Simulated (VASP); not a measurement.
# LuSe (Fm-3m) in VASP: a series of runs

LuSe is run at these levels: PBEsol; tasks: single point.

All numbers are computed with VASP 6.6.1; they aren't measurements. Logs are shortened: lines on timing, memory, paths and dates and some standing lists are left out, and cuts for length are marked.

### 1 The cell of the first run

The structure is cubic, space group Fm-3m (No. 225). The conventional cell has a = 5.462 Å, b = 5.462 Å, c = 5.462 Å, α = 90.00°, β = 90.00°, γ = 90.00°. Lu (site symmetry m-3m) has 6 Se at 2.73 Å within 3.6 Å. Within 3.6 Å of Se (site symmetry m-3m) lie 6 Lu at 2.73 Å.

### 2 Single point, PBEsol (20.37 Å³/atom)

INCAR

```
PREC = Accurate
ENCUT = 520
EDIFF = 1E-6
ISMEAR = -1
SIGMA = 0.02
LREAL = False
LASPH = True
NELM = 80
ALGO = Normal
ISIF = 2
LWAVE = False
LCHARG = False
GGA = PS
NBANDS = 22
```

KPOINTS

```
Automatic mesh
0
Gamma
  9 9 9
```

POSCAR

```
LuSe
1.0
    0.0000000000      2.7310860711      2.7310860711
    2.7310860711      0.0000000000      2.7310860711
    2.7310860711      2.7310860711      0.0000000000
Lu Se
1 1
Direct
    0.0000000000      0.0000000000      0.0000000000
    0.5000000000      0.5000000000      0.5000000000
```

Potentials or basis: VASP PAW PBE potentials, release 64 (Lu, Se).

Command:

```bash
$ cat potpaw_PBE.64/Lu/POTCAR potpaw_PBE.64/Se/POTCAR > POTCAR
$ mpirun -np 1 vasp_std > vasp.out
```

OUTCAR:

```text
PREC = Accurate
   ENCUT = 520
   EDIFF = 1E-6
   ISMEAR = -1
   LREAL = False
   LASPH = True
   NELM = 80
   ISIF = 2
   GGA = PS

 ion  position               nearest neighbor table
   1  0.000  0.000  0.000-   2 2.73   2 2.73   2 2.73   2 2.73   2 2.73   2 2.73
   2  0.500  0.500  0.500-   1 2.73   1 2.73   1 2.73   1 2.73   1 2.73   1 2.73

  LATTYP: Found a face centered cubic cell.
 ALAT       =     5.4621721422

  Lattice vectors:

 A1 = (   0.0000000000,   2.7310860711,   2.7310860711)
 A2 = (   2.7310860711,   0.0000000000,   2.7310860711)
 A3 = (   2.7310860711,   2.7310860711,   0.0000000000)

Analysis of symmetry for initial positions (statically):
=====================================================================
 Subroutine PRICEL returns:
 Original cell was already a primitive cell.

 Routine SETGRP: Setting up the symmetry group for a
 face centered cubic supercell.

 Subroutine GETGRP returns: Found 48 space group operations
 (whereof 48 operations were pure point group operations)
 out of a pool of 48 trial point group operations.

The static configuration has the point symmetry O_h .

Analysis of symmetry for dynamics (positions and initial velocities):
=====================================================================
 Subroutine PRICEL returns:
 Original cell was already a primitive cell.

 Routine SETGRP: Setting up the symmetry group for a
 face centered cubic supercell.

 Subroutine GETGRP returns: Found 48 space group operations
 (whereof 48 operations were pure point group operations)
 out of a pool of 48 trial point group operations.

The dynamic configuration has the point symmetry O_h .

 Subroutine INISYM returns: Found 48 space group operations
 (whereof 48 operations are pure point group operations),
 and found     1 'primitive' translations

----------------------------------------------------------------------------------------

                                     Primitive cell

  volume of cell :      40.7414

  direct lattice vectors                    reciprocal lattice vectors
     0.000000000  2.731086071  2.731086071    -0.183077350  0.183077350  0.183077350
     2.731086071  0.000000000  2.731086071     0.183077350 -0.183077350  0.183077350
     2.731086071  2.731086071  0.000000000     0.183077350  0.183077350 -0.183077350

  length of vectors
     3.862338962  3.862338962  3.862338962     0.317099272  0.317099272  0.317099272

  position of ions in fractional coordinates (direct lattice)
     0.000000000  0.000000000  0.000000000
     0.500000000  0.500000000  0.500000000

  ion indices of the primitive-cell ions
   primitive index   ion index
                 1           1
                 2           2

----------------------------------------------------------------------------------------

 KPOINTS: Automatic mesh

Automatic generation of k-mesh.
 Grid dimensions read from file:
 generate k-points for:    9    9    9

 Generating k-lattice:

  Cartesian coordinates                     Fractional coordinates (reciprocal lattice)
    -0.020341928  0.020341928  0.020341928     0.111111111  0.000000000  0.000000000
     0.020341928 -0.020341928  0.020341928     0.000000000  0.111111111  0.000000000
     0.020341928  0.020341928 -0.020341928     0.000000000  0.000000000  0.111111111

  Length of vectors
     0.035233252  0.035233252  0.035233252

  Shift w.r.t. Gamma in fractional coordinates (k-lattice)
     0.000000000  0.000000000  0.000000000

 Subroutine IBZKPT returns following result:
 ===========================================

 Found     35 irreducible k-points:

 Following reciprocal coordinates:
            Coordinates               Weight
  0.000000  0.000000  0.000000      1.000000
  0.111111  0.000000  0.000000      8.000000
  0.222222  0.000000  0.000000      8.000000
  0.333333  0.000000  0.000000      8.000000
  0.444444  0.000000  0.000000      8.000000
  0.111111  0.111111  0.000000      6.000000
[... 16 lines left out ...]
 -0.333333  0.333333  0.000000     12.000000
  0.444444  0.444444  0.000000      6.000000
 [... further k-points ...]
   k-points           NKPTS =     35   k-points in BZ     NKDIM =     35   number of bands    NBANDS=     22
   number of dos      NEDOS =    301   number of ions     NIONS =      2
   total plane-waves  NPLWV =  27000
   dimension x,y,z NGX =    30 NGY =   30 NGZ =   30
   dimension x,y,z NGXF=    60 NGYF=   60 NGZF=   60
   ions per type =               1   1
   NGX,Y,Z   is equivalent  to a cutoff of  12.91, 12.91, 12.91 a.u.
   NGXF,Y,Z  is equivalent  to a cutoff of  25.83, 25.83, 25.83 a.u.
 SYSTEM =  unknown system
   PREC   = accura    normal or accurate (medium, high low for compatibility)
   ISTART =      0    job   : 0-new  1-cont  2-samecut
   ICHARG =      2    charge: 1-file 2-atom 10-const
   ISPIN  =      1    spin polarized calculation?
   LNONCOLLINEAR =      F non collinear calculations
   LSORBIT =      F    spin-orbit coupling
   LASPH  =      T    aspherical Exc in radial PAW
   ENCUT  =  520.0 eV  38.22 Ry    6.18 a.u.   7.18  7.18  7.18*2*pi/ulx,y,z
   NELM   =     80;   NELMIN=  2; NELMDL= -5     # of ELM steps
   EDIFF  = 0.1E-05   stopping-criterion for ELM
   LREAL  =      F    real-space projection
   EDIFFG = 0.1E-04   stopping-criterion for IOM
   NSW    =      0    number of steps for IOM
   IBRION =     -1    ionic relax: 0-MD 1-quasi-New 2-CG
   NFREE  =      0    steps in history (QN), initial steepest desc. (CG)
   ISIF   =      2    stress and relaxation
   ISYM   =      2    0-nonsym 1-usesym 2-fastsym
   POTIM  = 0.5000    time-step for ionic-motion
   TEBEG  =    0.0;   TEEND  =   0.0 temperature during run
   PSTRESS=    0.0 pullay stress
   NELECT =      31.0000    total number of electrons
   NUPDOWN=      -1.0000    fix difference up-down
   EMIN   =  10.00;   EMAX   =-10.00  energy-range for DOS
   EFERMI =   0.00;   METHOD = LEGACY
   ISMEAR =    -1;   SIGMA  =   0.02  broadening in eV -4-tet -1-fermi 0-gaus
   EFERMI_NEDOS =   21; number of points for ismear=-14 and -15
   IALGO  =     38    algorithm
   IMIX   =      4    mixing-type and parameters
     AMIX     =   0.40;   BMIX     =  1.00
     AMIX_MAG =   1.60;   BMIX_MAG =  1.00
  volume/ion in A,a.u.               =      20.37       137.47
  Fermi-wavevector in a.u.,A,eV,Ry     =   1.494571  2.824330 30.391929  2.233744
  Thomas-Fermi vector in A             =   2.606827
   LORBIT       =      0    0 simple, 1 ext, 2 COOP (PROOUT), +10 PAW based schemes
   GGA     = PS    functional components
   LHFCALC =     F    Hartree Fock is set to
   AEXX    =    0.0000 exact exchange contribution
   IVDW    =     0    specifies the selected vdW correction
   LEPSILON=     F    determine dielectric tensor
   LRPA    =     F    only Hartree local field effects (RPA)
 non-spin polarized calculation
  energy-cutoff  :      520.00
  volume of cell :       40.74
 maximum number of plane-waves:      1113
 NGX is ok and might be reduce to    30
   NGX = 15   NGY = 15   NGZ = 15

 number of electron      31.0000009 magnetization

 Free energy of the ion-electron system (eV)
  ---------------------------------------------------
  ext. energy  EPLUGINS =         0.00000000
  ---------------------------------------------------
  free energy    TOTEN  =       -12.00036669 eV

  energy without entropy =      -11.99820882  energy(sigma->0) =      -11.99928776

 E-fermi :   6.1722     XC(G=0): -11.5652

 val. band max:        6.1365850406   @ k =   0.1111   0.0000   0.0000
 cond. band min:       6.1876425054   @ k =   0.4444   0.2222   0.1111
 fundamental gap:      0.0510574648
 Fermi energy:         6.1722340587

 k-point     1 :       0.0000    0.0000    0.0000
  band No.  band energies     occupation
      1     -50.9938      2.00000
      2     -21.6758      2.00000
      3     -21.6758      2.00000
      4     -21.6758      2.00000
      5      -9.9599      2.00000
      6       0.0427      2.00000
[... 14 lines left out ...]
     21       6.9172      0.00000
     22      12.7580      0.00000

 k-point     2 :       0.1111    0.0000    0.0000
  band No.  band energies     occupation
      1     -50.9930      2.00000
      2     -21.7071      2.00000
      3     -21.6780      2.00000
      4     -21.6779      2.00000
      5      -9.8098      2.00000
      6       0.0043      2.00000
[... 14 lines left out ...]
     21       7.9065      0.00000
     22      13.3684      0.00000

 k-point     3 :       0.2222    0.0000    0.0000
  band No.  band energies     occupation
      1     -50.9908      2.00000
      2     -21.7848      2.00000
      3     -21.6834      2.00000
      4     -21.6834      2.00000
      5      -9.4049      2.00000
      6      -0.2216      2.00000
[... 14 lines left out ...]
     21       9.7309      0.00000
     22      14.3479      0.00000

 k-point     4 :       0.3333    0.0000    0.0000
  band No.  band energies     occupation
      1     -50.9884      2.00000
      2     -21.8707      2.00000
      3     -21.6895      2.00000
      4     -21.6895      2.00000
      5      -8.8855      2.00000
      6      -1.0456      2.00000
[... 14 lines left out ...]
     21      10.9605      0.00000
     22      14.0282      0.00000

 k-point     5 :       0.4444    0.0000    0.0000
  band No.  band energies     occupation
      1     -50.9868      2.00000
      2     -21.9253      2.00000
      3     -21.6934      2.00000
      4     -21.6934      2.00000
      5      -8.4948      2.00000
      6      -1.7764      2.00000
[... 417 lines left out ...]
 k-point    22 :      -0.4444    0.3333    0.0000
  band No.  band energies     occupation
      1     -50.9845      2.00000
      2     -21.8537      2.00000
      3     -21.7897      2.00000
      4     -21.7350      2.00000
      5      -8.7562      2.00000
      6      -0.3077      2.00000
[... 14 lines left out ...]
     21      10.8668      0.00000
     22      13.9705      0.00000

 k-point    23 :      -0.3333    0.3333    0.0000
  band No.  band energies     occupation
      1     -50.9848      2.00000
      2     -21.8398      2.00000
      3     -21.8158      2.00000
      4     -21.7194      2.00000
      5      -8.6330      2.00000
      6      -0.6860      2.00000
[... 14 lines left out ...]
     21      11.6936      0.00000
     22      13.9757      0.00000

 k-point    24 :       0.4444    0.4444    0.0000
  band No.  band energies     occupation
      1     -50.9844      2.00000
      2     -21.8677      2.00000
      3     -21.7523      2.00000
      4     -21.7523      2.00000
      5      -8.9600      2.00000
      6      -0.1197      2.00000
[... 14 lines left out ...]
     21      10.7825      0.00000
     22      14.9769      0.00000

 [... further k-points ...]

------------------------ aborting loop because EDIFF is reached ----------------------------------------

  FORCE on cell =-STRESS in cart. coord.  units (eV):
  Direction    XX          YY          ZZ          XY          YZ          ZX
  --------------------------------------------------------------------------------------
  -------------------------------------------------------------------------------------
  Total        1.4014575      1.4014575      1.4014575      0.0000000     -0.0000000      0.0000000
  in kB       55.1130394     55.1130394     55.1130394      0.0000000     -0.0000000      0.0000000
  external PRESSURE =      55.1130394 kB  Pullay stress =       0.0000000 kB

 VOLUME and BASIS-vectors are now :
 -----------------------------------------------------------------------------
  energy-cutoff  :      520.00
  volume of cell :       40.74
      direct lattice vectors                 reciprocal lattice vectors
     0.000000000  2.731086071  2.731086071    -0.183077350  0.183077350  0.183077350
     2.731086071  0.000000000  2.731086071     0.183077350 -0.183077350  0.183077350
     2.731086071  2.731086071  0.000000000     0.183077350  0.183077350 -0.183077350

 POSITION                                       TOTAL-FORCE (eV/Angst)
 -----------------------------------------------------------------------------------
      0.00000      0.00000      0.00000         0.000000      0.000000      0.000000
      2.73109      2.73109      2.73109        -0.000000     -0.000000      0.000000
 -----------------------------------------------------------------------------------
    total drift:                               -0.000000      0.000000      0.000000

  FREE ENERGIE OF THE ION-ELECTRON SYSTEM (eV)
  ---------------------------------------------------
  free  energy   TOTEN  =       -12.0003666896 eV

  energy  without entropy=      -11.9982088208  energy(sigma->0) =      -11.99928776
```

It took 55 s on 1 thread of Intel Xeon Platinum 8259CL at 2.50GHz (Skylake/Cascade Lake), shared host; peak memory 0.19 GiB.

Results:

| Property | Result |
| --- | --- |
| Free energy | -12.0004 eV |
| Pressure | 5.5 GPa |
| Band gap on the k mesh | zero (an odd number of electrons rules out a gap without spin polarisation) |

Levels at points of the mesh, in eV from the Fermi level:
| k point | band 13 | band 14 | band 15 | band 16 | band 17 | band 18 | band 19 | band 20 |
| --- | --- | --- | --- | --- | --- | --- | --- | --- |
| (0.00, 0.00, 0.00) | -2.83 | -2.83 | -2.83 | -0.32 | -0.32 | -0.32 | 0.68 | 0.68 |

Caveat: the cell stands under pressure; the PAW data sets were made with another functional, which shifts forces and pressure a little; spin-orbit coupling is left out, which moves the levels of the heavy elements; an odd number of electrons without spin polarisation forces a metal; a magnetic or distorted state may lie lower.

### 3 Single point, PBEsol (20.80 Å³/atom)

This run uses another cell than the first one, of 20.80 Å³/atom.

INCAR

```
SYSTEM = LuSe
ALGO = Normal ; EDIFF = 1E-6
ENCUT = 520 ; GGA = PS
ISIF = 2 ; ISMEAR = -1
LASPH = .True. ; LCHARG = .False.
LREAL = .False. ; LWAVE = .False.
NBANDS = 22 ; NELM = 100
PREC = Accurate ; SIGMA = 0.02
```

KPOINTS

```
k-points
0
Gamma
  9 9 9
  0 0 0
```

POSCAR

```
LuSe
1.0
    0.0000000000      2.7503197053      2.7503197053
    2.7503197053      0.0000000000      2.7503197053
    2.7503197053      2.7503197053      0.0000000000
Lu Se
1 1
Direct
    0.0000000000      0.0000000000      0.0000000000
    0.5000000000      0.5000000000      0.5000000000
```

Potentials or basis: VASP PAW PBE potentials, release 64 (Lu, Se).

Command:

```bash
$ cat potpaw_PBE.64/Lu/POTCAR potpaw_PBE.64/Se/POTCAR > POTCAR
$ mpirun -np 1 vasp_std > vasp.out
```

Wall time 60 s (1 thread of Intel Xeon Platinum 8259CL at 2.50GHz (Skylake/Cascade Lake), shared host); peak memory 0.2 GiB.

Results (log left out):

```
Free energy            : -12.0243 eV
Pressure               : 3.2 GPa
Band gap on the k mesh : zero (an odd number of electrons rules out a gap without spin polarisation)
```

Levels at points of the mesh, in eV from the Fermi level:
| k point | band 13 | band 14 | band 15 | band 16 | band 17 | band 18 | band 19 | band 20 |
| --- | --- | --- | --- | --- | --- | --- | --- | --- |
| (0.00, 0.00, 0.00) | -2.87 | -2.87 | -2.87 | -0.30 | -0.30 | -0.30 | 0.56 | 0.67 |

Caveat: the cell stands under pressure; the PAW data sets were made with another functional, which shifts forces and pressure a little; spin-orbit coupling is left out, which moves the levels of the heavy elements; an odd number of electrons without spin polarisation forces a metal; a magnetic or distorted state may lie lower.

### 4 Single point, PBEsol (21.24 Å³/atom)

This run uses another cell than the first one, of 21.24 Å³/atom.

INCAR

```
SYSTEM = LuSe
PREC     = Accurate       ! precision mode
ENCUT    = 520            ! plane-wave cutoff, eV
EDIFF    = 1E-6           ! SCF threshold, eV
ISMEAR   = -1             ! smearing method
SIGMA    = 0.02           ! smearing width, eV
LREAL    = .FALSE.        ! projectors in reciprocal space
LASPH    = .TRUE.         ! aspherical terms in the spheres
NELM     = 100            ! most SCF steps
ALGO     = Normal         ! electronic algorithm
ISIF     = 2              ! what is computed and relaxed
LWAVE    = .FALSE.        ! write WAVECAR
LCHARG   = .TRUE.         ! write CHGCAR
GGA      = PS             ! functional
LELF     = .TRUE.         ! ELF
LVHAR    = .TRUE.       
NBANDS   = 22             ! bands
```

KPOINTS

```
Automatic mesh
0
G
  9 9 9
  0 0 0
```

POSCAR

```
LuSe
1.0
    0.0000000000      2.7692880268      2.7692880268
    2.7692880268      0.0000000000      2.7692880268
    2.7692880268      2.7692880268      0.0000000000
Lu Se
1 1
Direct
    0.0000000000      0.0000000000      0.0000000000
    0.5000000000      0.5000000000      0.5000000000
```

Potentials or basis: VASP PAW PBE potentials, release 64 (Lu, Se).

Command:

```bash
$ cat potpaw_PBE.64/Lu/POTCAR potpaw_PBE.64/Se/POTCAR > POTCAR
$ mpirun -np 1 vasp_std > vasp.out
```

OUTCAR:

```text
SYSTEM = LuSe
   PREC = Accurate
   ENCUT = 520
   EDIFF = 1E-6
   ISMEAR = -1
   LREAL = .FALSE.
   LASPH = .TRUE.
   NELM = 100
   ISIF = 2
   GGA = PS

 ion  position               nearest neighbor table
   1  0.000  0.000  0.000-   2 2.77   2 2.77   2 2.77   2 2.77   2 2.77   2 2.77
   2  0.500  0.500  0.500-   1 2.77   1 2.77   1 2.77   1 2.77   1 2.77   1 2.77

  LATTYP: Found a face centered cubic cell.
 ALAT       =     5.5385760536

  Lattice vectors:

[... 785 lines left out ...]
 [... further k-points ...]

------------------------ aborting loop because EDIFF is reached ----------------------------------------

  FORCE on cell =-STRESS in cart. coord.  units (eV):
  Direction    XX          YY          ZZ          XY          YZ          ZX
  --------------------------------------------------------------------------------------
  -------------------------------------------------------------------------------------
  Total        0.2858843      0.2858843      0.2858843      0.0000000     -0.0000000     -0.0000000
  in kB       10.7836664     10.7836664     10.7836664      0.0000000     -0.0000000     -0.0000000
  external PRESSURE =      10.7836664 kB  Pullay stress =       0.0000000 kB

 VOLUME and BASIS-vectors are now :
 -----------------------------------------------------------------------------
  energy-cutoff  :      520.00
  volume of cell :       42.48
      direct lattice vectors                 reciprocal lattice vectors
     0.000000000  2.769288027  2.769288027    -0.180551822  0.180551822  0.180551822
     2.769288027  0.000000000  2.769288027     0.180551822 -0.180551822  0.180551822
     2.769288027  2.769288027  0.000000000     0.180551822  0.180551822 -0.180551822

 POSITION                                       TOTAL-FORCE (eV/Angst)
 -----------------------------------------------------------------------------------
      0.00000      0.00000      0.00000        -0.000000      0.000000     -0.000000
      2.76929      2.76929      2.76929         0.000000      0.000000      0.000000
 -----------------------------------------------------------------------------------
    total drift:                               -0.000000      0.000000      0.000000

  FREE ENERGIE OF THE ION-ELECTRON SYSTEM (eV)
  ---------------------------------------------------
  free  energy   TOTEN  =       -12.0361217796 eV

  energy  without entropy=      -12.0335482576  energy(sigma->0) =      -12.03483502
```

stdout:

```text
POSCAR found type information on POSCAR LuSe
 POSCAR found :  2 types and       2 ions
 scaLAPACK will be used
 -----------------------------------------------------------------------------
|                                                                             |
|                                                                             |
|     You enforced a specific xc type in the INCAR file but a different       |
|     I HOPE YOU KNOW WHAT YOU ARE DOING!                                     |
|                                                                             |
 -----------------------------------------------------------------------------

 LDA part: xc-table for (Slater+PW92), standard interpolation
 POSCAR, INCAR and KPOINTS ok, starting setup
 FFT: planning ... GRIDC
 FFT: planning ... GRID_SOFT
 FFT: planning ... GRID
 WAVECAR not read
 entering main loop
```

Wall time 53 s (1 thread of Intel Xeon Platinum 8259CL at 2.50GHz (Skylake/Cascade Lake), shared host); peak memory 0.2 GiB.

Results:

```yaml
Free_energy: -12.0361 eV
Pressure: 1.1 GPa
Band_gap_on_the_k_mesh: zero (an odd number of electrons rules out a gap without spin polarisation)
```

Levels at points of the mesh, in eV from the Fermi level:
```
           k point  band 14  band 15  band 16  band 17  band 18  band 19
(0.00, 0.00, 0.00)    -2.91    -2.91    -0.28    -0.28    -0.28     0.39
```

Caveat: the PAW data sets were made with another functional, which shifts forces and pressure a little; spin-orbit coupling is left out, which moves the levels of the heavy elements; an odd number of electrons without spin polarisation forces a metal; a magnetic or distorted state may lie lower.

[end of part 1 of 2]

The gap in the log of VASP goes by the Fermi energy; the results here count the filled bands.